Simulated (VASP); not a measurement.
# Ta2O5 (Pm) in VASP: further runs

The runs below take Ta2O5 through single point, with r2SCAN.

Program: VASP 6.6.1. These are calculated values, not measurements. Logs are shortened: lines on timing, memory, paths and dates and some standing lists are left out, and cuts for length are marked.

**1. The cell of the first run**

Symmetry: Pm, No. 6, monoclinic system. Conventional cell: a = 3.666 Å, b = 3.857 Å, c = 6.456 Å, α = 90.00°, β = 90.00°, γ = 90.00°. Within 2.2 Å of Ta (site symmetry m) lie 4 O at 1.64 to 2.00 Å. Ta (site symmetry m) has 6 O at 1.83 to 2.07 Å within 2.4 Å. O (site symmetry m) has 2 Ta at 2.00 Å within 2.6 Å. Within 2.2 Å of O (site symmetry m) lie 2 Ta at 1.64 to 2.07 Å. Within 2.6 Å of O (site symmetry m) lie 2 Ta at 1.93 Å. Within 2.4 Å of O (site symmetry m) lie 2 Ta at 1.83 Å. O (site symmetry m) has 3 Ta at 2.00 to 2.69 Å and 1 O at 2.32 Å within 2.7 Å.

**2. Single point, r2SCAN (atom 1 (Ta) moved +0.525 Å towards its neighbour atom 4 (O) at 2.169 Å)**

POSCAR

```
Ta2O5
1.0
    3.6656528721      0.0000000000      0.0000000000
    0.0000000000      3.8573466781      0.0000000000
    0.0000000000      0.0000000000      6.4561877307
Ta O
2 5
Direct
    0.3789791918      0.0000000000      0.5434869292
    0.0000000000      0.0000000000      0.0000000000
    0.5000000000      0.5000000000      0.5000000000
    0.0000000000      0.0000000000      0.6796671575
    0.0000000000      0.5000000000      0.0000000000
    0.5000000000      0.0000000000      0.0000000000
    0.0000000000      0.0000000000      0.3203328425
```

INCAR.step1

```
SYSTEM = Ta2O5
PREC = Accurate
ENCUT = 520
ISMEAR = 0
SIGMA = 0.05
LREAL = .False.
LASPH = .True.
NELM = 80
NBANDS = 35
GGA = PE
ALGO = Normal
EDIFF = 1E-4
LWAVE = .True.
LCHARG = .False.
```

INCAR.step2

```
SYSTEM = Ta2O5
PREC = Accurate
ENCUT = 520
EDIFF = 1E-6
ISMEAR = 0
SIGMA = 0.05
LREAL = .False.
LASPH = .True.
NELM = 80
ALGO = Normal
ISIF = 2
LWAVE = .False.
LCHARG = .False.
METAGGA = R2SCAN
LMIXTAU = .True.
NBANDS = 35
ISTART = 1
```

KPOINTS

```
Automatic mesh
0
Gamma
  8 8 4
  0 0 0
```

Potentials or basis: VASP PAW PBE potentials, release 64 (Ta_pv, O).

Started as:

```console
$ cat potpaw_PBE.64/Ta_pv/POTCAR potpaw_PBE.64/O/POTCAR > POTCAR
$ cp INCAR.step1 INCAR
$ mpirun -np 1 vasp_std > vasp.out
$ cp INCAR.step2 INCAR
$ mpirun -np 1 vasp_std > vasp.out
```

OUTCAR:

```text
SYSTEM = Ta2O5
   PREC = Accurate
   ENCUT = 520
   EDIFF = 1E-6
   ISMEAR = 0
   LREAL = .False.
   LASPH = .True.
   NELM = 80
   ISIF = 2
   METAGGA = R2SCAN
   ISTART = 1

 ion  position               nearest neighbor table
   1  0.379  0.000  0.543-   4 1.64   3 2.00   3 2.00   7 2.00   4 2.44   7 2.69   2 3.26
   2  0.000  0.000  0.000-   6 1.83   6 1.83   5 1.93   5 1.93   4 2.07   7 2.07   1 3.26
   3  0.500  0.500  0.500-   1 2.00   1 2.00
   4  0.000  0.000  0.680-   1 1.64   2 2.07   1 2.44
   5  0.000  0.500  0.000-   2 1.93   2 1.93
   6  0.500  0.000  0.000-   2 1.83   2 1.83
   7  0.000  0.000  0.320-   1 2.00   2 2.07   1 2.69

  LATTYP: Found a simple orthorhombic cell.
 ALAT       =     3.6656528721
 B/A-ratio  =     1.0522945878
 C/A-ratio  =     1.7612654433

  Lattice vectors:

 A1 = (   3.6656528721,   0.0000000000,   0.0000000000)
 A2 = (   0.0000000000,   3.8573466781,   0.0000000000)
 A3 = (   0.0000000000,   0.0000000000,   6.4561877307)

Analysis of symmetry for initial positions (statically):
=====================================================================
 Subroutine PRICEL returns:
 Original cell was already a primitive cell.

 Routine SETGRP: Setting up the symmetry group for a
 simple orthorhombic supercell.

 Subroutine GETGRP returns: Found  2 space group operations
 (whereof  2 operations were pure point group operations)
 out of a pool of  8 trial point group operations.

The static configuration has the point symmetry C_1h.

Analysis of symmetry for dynamics (positions and initial velocities):
=====================================================================
 Subroutine PRICEL returns:
 Original cell was already a primitive cell.

 Routine SETGRP: Setting up the symmetry group for a
 simple orthorhombic supercell.

 Subroutine GETGRP returns: Found  2 space group operations
 (whereof  2 operations were pure point group operations)
 out of a pool of  8 trial point group operations.

The dynamic configuration has the point symmetry C_1h.

 Subroutine INISYM returns: Found  2 space group operations
 (whereof  2 operations are pure point group operations),
 and found     1 'primitive' translations

----------------------------------------------------------------------------------------

                                     Primitive cell

  volume of cell :      91.2885

  direct lattice vectors                    reciprocal lattice vectors
     3.665652872  0.000000000  0.000000000     0.272802700  0.000000000  0.000000000
     0.000000000  3.857346678  0.000000000     0.000000000  0.259245560  0.000000000
     0.000000000  0.000000000  6.456187731     0.000000000  0.000000000  0.154890168

  length of vectors
     3.665652872  3.857346678  6.456187731     0.272802700  0.259245560  0.154890168

  position of ions in fractional coordinates (direct lattice)
     0.378979192  0.000000000  0.543486929
     0.000000000  0.000000000  0.000000000
     0.500000000  0.500000000  0.500000000
     0.000000000  0.000000000  0.679667157
     0.000000000  0.500000000  0.000000000
     0.500000000  0.000000000  0.000000000
     0.000000000  0.000000000  0.320332843

  ion indices of the primitive-cell ions
   primitive index   ion index
                 1           1
                 2           2
                 3           3
                 4           4
                 5           5
                 6           6
                 7           7

----------------------------------------------------------------------------------------

 KPOINTS: Automatic mesh

Automatic generation of k-mesh.
 Grid dimensions read from file:
 generate k-points for:    8    8    4

 Generating k-lattice:

  Cartesian coordinates                     Fractional coordinates (reciprocal lattice)
     0.034100337  0.000000000  0.000000000     0.125000000  0.000000000  0.000000000
     0.000000000  0.032405695  0.000000000     0.000000000  0.125000000  0.000000000
     0.000000000  0.000000000  0.038722542     0.000000000  0.000000000  0.250000000

  Length of vectors
[... 54 lines left out ...]
[... 27 lines left out ...]
     34       8.1700      0.00000
     35       9.8371      0.00000

 k-point     2 :       0.1250    0.0000    0.0000
  band No.  band energies     occupation
      1     -35.7451      2.00000
      2     -34.8932      2.00000
      3     -34.6060      2.00000
      4     -34.0283      2.00000
      5     -33.9066      2.00000
      6     -33.6441      2.00000
[... 27 lines left out ...]
     34       8.2721      0.00000
     35       9.6474      0.00000

 k-point     3 :       0.2500    0.0000    0.0000
  band No.  band energies     occupation
      1     -35.7739      2.00000
      2     -34.9044      2.00000
      3     -34.6038      2.00000
      4     -34.1287      2.00000
      5     -33.9054      2.00000
      6     -33.6400      2.00000
[... 27 lines left out ...]
     34       8.6030      0.00000
     35       9.4324      0.00000

 k-point     4 :       0.3750    0.0000    0.0000
  band No.  band energies     occupation
      1     -35.8038      2.00000
      2     -34.9140      2.00000
      3     -34.6016      2.00000
      4     -34.2269      2.00000
      5     -33.9031      2.00000
      6     -33.6360      2.00000
[... 27 lines left out ...]
     34       9.0333      0.00000
     35       9.5640      0.00000

 k-point     5 :       0.5000    0.0000    0.0000
  band No.  band energies     occupation
      1     -35.8164      2.00000
      2     -34.9176      2.00000
      3     -34.6006      2.00000
      4     -34.2667      2.00000
      5     -33.9021      2.00000
      6     -33.6343      2.00000
[... 638 lines left out ...]
 k-point    22 :       0.1250    0.5000    0.0000
  band No.  band energies     occupation
      1     -35.7396      2.00000
      2     -34.8891      2.00000
      3     -34.7187      2.00000
      4     -34.0231      2.00000
      5     -33.9012      2.00000
      6     -33.7903      2.00000
[... 27 lines left out ...]
     34       9.1108      0.00000
     35      10.8527      0.00000

 k-point    23 :       0.2500    0.5000    0.0000
  band No.  band energies     occupation
      1     -35.7682      2.00000
      2     -34.9003      2.00000
      3     -34.7160      2.00000
      4     -34.1232      2.00000
      5     -33.8999      2.00000
      6     -33.7859      2.00000
[... 27 lines left out ...]
     34       8.8539      0.00000
     35      10.7307      0.00000

 k-point    24 :       0.3750    0.5000    0.0000
  band No.  band energies     occupation
      1     -35.7979      2.00000
      2     -34.9099      2.00000
      3     -34.7134      2.00000
      4     -34.2211      2.00000
      5     -33.8977      2.00000
      6     -33.7815      2.00000
[... 27 lines left out ...]
     34       9.3818      0.00000
     35      10.6456      0.00000

 [... further k-points ...]
[... 5 lines left out ...]
  --------------------------------------------------------------------------------------
  -------------------------------------------------------------------------------------
  Total       23.1570719     -4.4392406      5.6108485      0.0000000      0.0000000    -11.1996898
  in kB      406.4228032    -77.9117763     98.4743144      0.0000000      0.0000000   -196.5623864
  external PRESSURE =     142.3284471 kB  Pullay stress =       0.0000000 kB

 VOLUME and BASIS-vectors are now :
 -----------------------------------------------------------------------------
  energy-cutoff  :      520.00
  volume of cell :       91.29
      direct lattice vectors                 reciprocal lattice vectors
     3.665652872  0.000000000  0.000000000     0.272802700  0.000000000  0.000000000
     0.000000000  3.857346678  0.000000000     0.000000000  0.259245560  0.000000000
     0.000000000  0.000000000  6.456187731     0.000000000  0.000000000  0.154890168

 POSITION                                       TOTAL-FORCE (eV/Angst)
 -----------------------------------------------------------------------------------
      1.38921      0.00000      3.50885         7.448327      0.000000     -9.844259
      0.00000      0.00000      0.00000        -0.077011      0.000000      4.322746
      1.83283      1.92867      3.22809        -0.522013      0.000000      1.432387
      0.00000      0.00000      4.38806        -8.540173      0.000000      6.402711
      0.00000      1.92867      0.00000         0.019954      0.000000     -0.753501
      1.83283      0.00000      0.00000        -0.047669      0.000000     -1.312560
      0.00000      0.00000      2.06813         1.718586      0.000000     -0.247524
 -----------------------------------------------------------------------------------
    total drift:                               -0.000424      0.000000      0.004504

  FREE ENERGIE OF THE ION-ELECTRON SYSTEM (eV)
  ---------------------------------------------------
  free  energy   TOTEN  =      -145.3047471526 eV

  energy  without entropy=     -145.3047471526  energy(sigma->0) =     -145.30474715
```

It took 6.2 min on 1 thread of Intel Xeon 6975P-C (Granite Rapids), shared host; peak memory 0.36 GiB.

Results:

```yaml
Free_energy: -145.3047 eV
Pressure: 14.2 GPa
Largest_force: 12.345 eV/Å
Band_gap_on_the_k_mesh: 2.06 eV, indirect (least direct gap 2.64 eV)
```

Forces in eV/Å, atoms in the order of the input:
```
Ta   7.448  0.000 -9.844
Ta  -0.077  0.000  4.323
O   -0.522  0.000  1.432
O   -8.540  0.000  6.403
O    0.020  0.000 -0.754
O   -0.048  0.000 -1.313
O    1.719  0.000 -0.248
```

Stress tensor (GPa, compression positive):
```
 40.64   0.00 -19.66
  0.00  -7.79   0.00
-19.66   0.00   9.85
```

Caveat: the cell differs from its parent crystal (atom 1 (Ta) moved +0.525 Å towards its neighbour atom 4 (O) at 2.169 Å); the PAW data sets were made with another functional, which shifts forces and pressure a little; spin-orbit coupling is left out, which moves the levels of the heavy elements. A k mesh can miss the band edges.

**3. Single point, r2SCAN (atom 1 (Ta) moved +0.375 Å towards its neighbour atom 4 (O) at 2.169 Å)**

Changes to POSCAR since step 2:

```diff
@@ -8,3 +8,3 @@
 Direct
-    0.3789791918      0.0000000000      0.5434869292
+    0.4135565656      0.0000000000      0.5310620923
     0.0000000000      0.0000000000      0.0000000000
```

INCAR.step1

```
SYSTEM = Ta2O5
PREC = Accurate ; ENCUT = 520
ISMEAR = 0 ; SIGMA = 0.05
LREAL = .False. ; LASPH = .True.
NELM = 80 ; NBANDS = 35
GGA = PE ; ALGO = Normal
EDIFF = 1E-4 ; LWAVE = .True.
LCHARG = .False.
```

INCAR.step2

```
SYSTEM = Ta2O5
PREC = Accurate ; ENCUT = 520
EDIFF = 1E-6 ; ISMEAR = 0
SIGMA = 0.05 ; LREAL = .False.
LASPH = .True. ; NELM = 80
ALGO = Normal ; ISIF = 2
LWAVE = .False. ; LCHARG = .False.
METAGGA = R2SCAN ; LMIXTAU = .True.
NBANDS = 35 ; ISTART = 1
```

KPOINTS

```
regular mesh
0
Gamma
  8 8 4
  0 0 0
```

Potentials or basis: VASP PAW PBE potentials, release 64 (Ta_pv, O).

Started as:

```console
$ cat potpaw_PBE.64/Ta_pv/POTCAR potpaw_PBE.64/O/POTCAR > POTCAR
$ cp INCAR.step1 INCAR
$ mpirun -np 1 vasp_std > vasp.out
$ cp INCAR.step2 INCAR
$ mpirun -np 1 vasp_std > vasp.out
```

Run time: 6.4 min. Hardware: 1 thread of Intel Xeon 6975P-C (Granite Rapids), shared host; peak memory 0.35 GiB.

Results (log left out):

| Item | Value |
| --- | --- |
| Free energy | -146.2872 eV |
| Pressure | 6.3 GPa |
| Largest force | 4.351 eV/Å |
| Band gap on the k mesh | 1.64 eV, indirect (least direct gap 1.87 eV) |

Forces in eV/Å, atoms in the order of the input:
```
Ta   0.542  0.000 -4.317
Ta   0.000  0.000  2.848
O   -0.092  0.000  0.813
O   -2.172  0.000  2.239
O    0.008  0.000 -0.513
O    0.040  0.000 -0.964
O    1.675  0.000 -0.106
```

Stress tensor (GPa, compression positive):
```
19.47  0.00 -8.82
 0.00 -4.73  0.00
-8.82  0.00  4.28
```

Levels at points of the mesh, in eV from the valence-band top:
```csv
k point,band 23,band 24,band 25,band 26,band 27,band 28,band 29,band 30
"(0.00, 0.00, 0.00)",-1.78,-1.17,-0.96,-0.76,2.09,2.10,2.73,2.77
"(0.50, 0.00, 0.00)",-1.87,-1.64,-1.36,-1.24,1.65,1.91,3.66,4.47
"(0.00, 0.50, 0.00)",-2.57,-1.79,-1.65,-0.84,2.27,2.73,4.31,4.41
"(0.50, 0.50, 0.00)",-1.90,-1.78,-0.84,0.00,1.87,4.11,4.49,4.89
"(0.00, 0.00, 0.50)",-1.97,-1.43,-0.96,-0.76,2.03,2.56,2.77,3.22
"(0.50, 0.00, 0.50)",-2.01,-1.62,-1.37,-1.26,1.64,2.17,2.95,4.23
"(0.00, 0.50, 0.50)",-2.62,-2.13,-1.79,-1.12,2.67,3.29,4.27,4.43
"(0.50, 0.50, 0.50)",-2.75,-2.64,-0.77,0.00,2.15,4.12,4.17,4.79
```

Caveat: the cell differs from its parent crystal (atom 1 (Ta) moved +0.375 Å towards its neighbour atom 4 (O) at 2.169 Å); the PAW data sets were made with another functional, which shifts forces and pressure a little; spin-orbit coupling is left out, which moves the levels of the heavy elements. A k mesh can miss the band edges.

**4. Single point, r2SCAN (atom 1 (Ta) moved -0.600 Å towards its neighbour atom 4 (O) at 2.169 Å)**

Changes to POSCAR since step 3:

```diff
@@ -8,3 +8,3 @@
 Direct
-    0.4135565656      0.0000000000      0.5310620923
+    0.6383094950      0.0000000000      0.4503006523
     0.0000000000      0.0000000000      0.0000000000
```

INCAR.step1

```
SYSTEM = Ta2O5
PREC     = Accurate       ! precision mode
ENCUT    = 520            ! plane-wave cutoff, eV
ISMEAR   = 0              ! smearing method
SIGMA    = 0.05           ! smearing width, eV
LREAL    = .False.        ! projectors in reciprocal space
LASPH    = .True.         ! aspherical terms in the spheres
NELM     = 60             ! most SCF steps
NBANDS   = 35             ! bands
GGA      = PE             ! functional
ALGO     = Normal         ! electronic algorithm
EDIFF    = 1E-4           ! SCF threshold, eV
LWAVE    = .True.         ! write WAVECAR
LCHARG   = .False.        ! write CHGCAR
```

INCAR.step2

```
SYSTEM = Ta2O5
PREC     = Accurate       ! precision mode
ENCUT    = 520            ! plane-wave cutoff, eV
EDIFF    = 1E-6           ! SCF threshold, eV
ISMEAR   = 0              ! smearing method
SIGMA    = 0.05           ! smearing width, eV
LREAL    = .False.        ! projectors in reciprocal space
LASPH    = .True.         ! aspherical terms in the spheres
NELM     = 60             ! most SCF steps
ALGO     = Normal         ! electronic algorithm
ISIF     = 2              ! what is computed and relaxed
LWAVE    = .False.        ! write WAVECAR
LCHARG   = .False.        ! write CHGCAR
METAGGA  = R2SCAN         ! meta-GGA
LMIXTAU  = .True.       
NBANDS   = 35             ! bands
ISTART   = 1
```

KPOINTS is that of step 3.

Started as:

```console
$ cat potpaw_PBE.64/Ta_pv/POTCAR potpaw_PBE.64/O/POTCAR > POTCAR
$ cp INCAR.step1 INCAR
$ mpirun -np 1 vasp_std > vasp.out
$ cp INCAR.step2 INCAR
$ mpirun -np 1 vasp_std > vasp.out
```

Wall time 7.8 min (1 thread of Intel Xeon 6975P-C (Granite Rapids), shared host); peak memory 0.35 GiB.

It converged, with:

```yaml
Free_energy: -144.1584 eV
Pressure: 20.9 GPa
Largest_force: 20.111 eV/Å
Band_gap_on_the_k_mesh: 2.22 eV, indirect (least direct gap 3.07 eV)
```

Forces in eV/Å, atoms in the order of the input:
```
Ta  -14.022   0.000  14.417
Ta    0.141   0.000  -5.165
O     0.786   0.000  -1.783
O    -1.610   0.000   0.383
O    -0.029   0.000   0.884
O     0.119   0.000   1.501
O    14.614   0.000 -10.237
```

Stress tensor (GPa, compression positive):
```
 56.83   0.00 -28.42
  0.00  -8.88   0.00
-28.42   0.00  14.65
```

Levels at points of the mesh, in eV from the valence-band top:
| k point | band 24 | band 25 | band 26 | band 27 | band 28 | band 29 |
| --- | --- | --- | --- | --- | --- | --- |
| (0.00, 0.00, 0.00) | -1.16 | -0.98 | -0.77 | 2.62 | 2.76 | 2.82 |
| (0.50, 0.00, 0.00) | -1.49 | -1.35 | -1.06 | 2.47 | 3.32 | 3.65 |
| (0.00, 0.50, 0.00) | -1.64 | -1.50 | -0.58 | 2.72 | 4.05 | 4.45 |
| (0.50, 0.50, 0.00) | -1.52 | -0.37 | 0.00 | 3.07 | 4.43 | 5.11 |
| (0.00, 0.00, 0.50) | -1.39 | -0.97 | -0.77 | 2.29 | 2.78 | 3.04 |
| (0.50, 0.00, 0.50) | -1.40 | -1.27 | -1.22 | 2.22 | 3.61 | 3.62 |
| (0.00, 0.50, 0.50) | -1.70 | -1.59 | -0.61 | 3.10 | 4.32 | 4.39 |
| (0.50, 0.50, 0.50) | -2.00 | -0.38 | 0.00 | 3.45 | 4.43 | 4.76 |

Caveat: the cell differs from its parent crystal (atom 1 (Ta) moved -0.600 Å towards its neighbour atom 4 (O) at 2.169 Å); the PAW data sets were made with another functional, which shifts forces and pressure a little; spin-orbit coupling is left out, which moves the levels of the heavy elements.

**5. Single point, r2SCAN (atom 1 (Ta) moved +0.450 Å towards its neighbour atom 4 (O) at 2.169 Å)**

Changes to POSCAR since step 4:

```diff
@@ -8,3 +8,3 @@
 Direct
-    0.6383094950      0.0000000000      0.4503006523
+    0.3962678787      0.0000000000      0.5372745107
     0.0000000000      0.0000000000      0.0000000000
```

Changes to INCAR.step1 since step 4:

```diff
@@ -7,3 +7,3 @@
 LASPH    = .True.         ! aspherical terms in the spheres
-NELM     = 60             ! most SCF steps
+NELM     = 100            ! most SCF steps
 NBANDS   = 35             ! bands
```

Changes to INCAR.step2 since step 4:

```diff
@@ -8,3 +8,3 @@
 LASPH    = .True.         ! aspherical terms in the spheres
-NELM     = 60             ! most SCF steps
+NELM     = 100            ! most SCF steps
 ALGO     = Normal         ! electronic algorithm
```

KPOINTS

```
Automatic mesh
0
Gamma
  8 8 4
  0 0 0
```

Started as:

```console
$ cat potpaw_PBE.64/Ta_pv/POTCAR potpaw_PBE.64/O/POTCAR > POTCAR
$ cp INCAR.step1 INCAR
$ mpirun -np 1 vasp_std > vasp.out
$ cp INCAR.step2 INCAR
$ mpirun -np 1 vasp_std > vasp.out
```

Wall time 8.1 min (1 thread of Intel Xeon 6975P-C (Granite Rapids), shared host); peak memory 0.36 GiB.

The run converged. Its results:

```
Free energy            : -145.9588 eV
Pressure               : 9.6 GPa
Largest force          : 7.360 eV/Å
Band gap on the k mesh : 1.87 eV, indirect (least direct gap 2.24 eV)
```

Forces in eV/Å, atoms in the order of the input:
```
Ta   3.199  0.000 -6.628
Ta  -0.030  0.000  3.550
O   -0.288  0.000  1.107
O   -4.642  0.000  3.893
O    0.013  0.000 -0.629
O    0.005  0.000 -1.135
O    1.744  0.000 -0.157
```

Stress tensor (GPa, compression positive):
```
 28.58   0.00 -13.39
  0.00  -6.37   0.00
-13.39   0.00   6.56
```

Levels at points of the mesh, in eV from the valence-band top:
| k point | band 24 | band 25 | band 26 | band 27 | band 28 | band 29 |
| --- | --- | --- | --- | --- | --- | --- |
| (0.00, 0.00, 0.00) | -1.19 | -0.97 | -0.76 | 2.33 | 2.43 | 2.77 |
| (0.50, 0.00, 0.00) | -1.60 | -1.36 | -1.21 | 1.93 | 2.33 | 3.65 |
| (0.00, 0.50, 0.00) | -1.81 | -1.63 | -0.79 | 2.61 | 2.92 | 4.38 |
| (0.50, 0.50, 0.00) | -1.79 | -0.71 | 0.00 | 2.24 | 4.21 | 4.72 |
| (0.00, 0.00, 0.50) | -1.43 | -0.97 | -0.77 | 2.15 | 2.77 | 2.89 |
| (0.50, 0.00, 0.50) | -1.61 | -1.38 | -1.27 | 1.87 | 2.58 | 3.20 |
| (0.00, 0.50, 0.50) | -2.10 | -1.77 | -0.98 | 2.97 | 3.42 | 4.32 |
| (0.50, 0.50, 0.50) | -2.53 | -0.67 | 0.00 | 2.52 | 4.23 | 4.38 |

Caveat: the cell differs from its parent crystal (atom 1 (Ta) moved +0.450 Å towards its neighbour atom 4 (O) at 2.169 Å); the PAW data sets were made with another functional, which shifts forces and pressure a little; spin-orbit coupling is left out, which moves the levels of the heavy elements. A k mesh can miss the band edges.
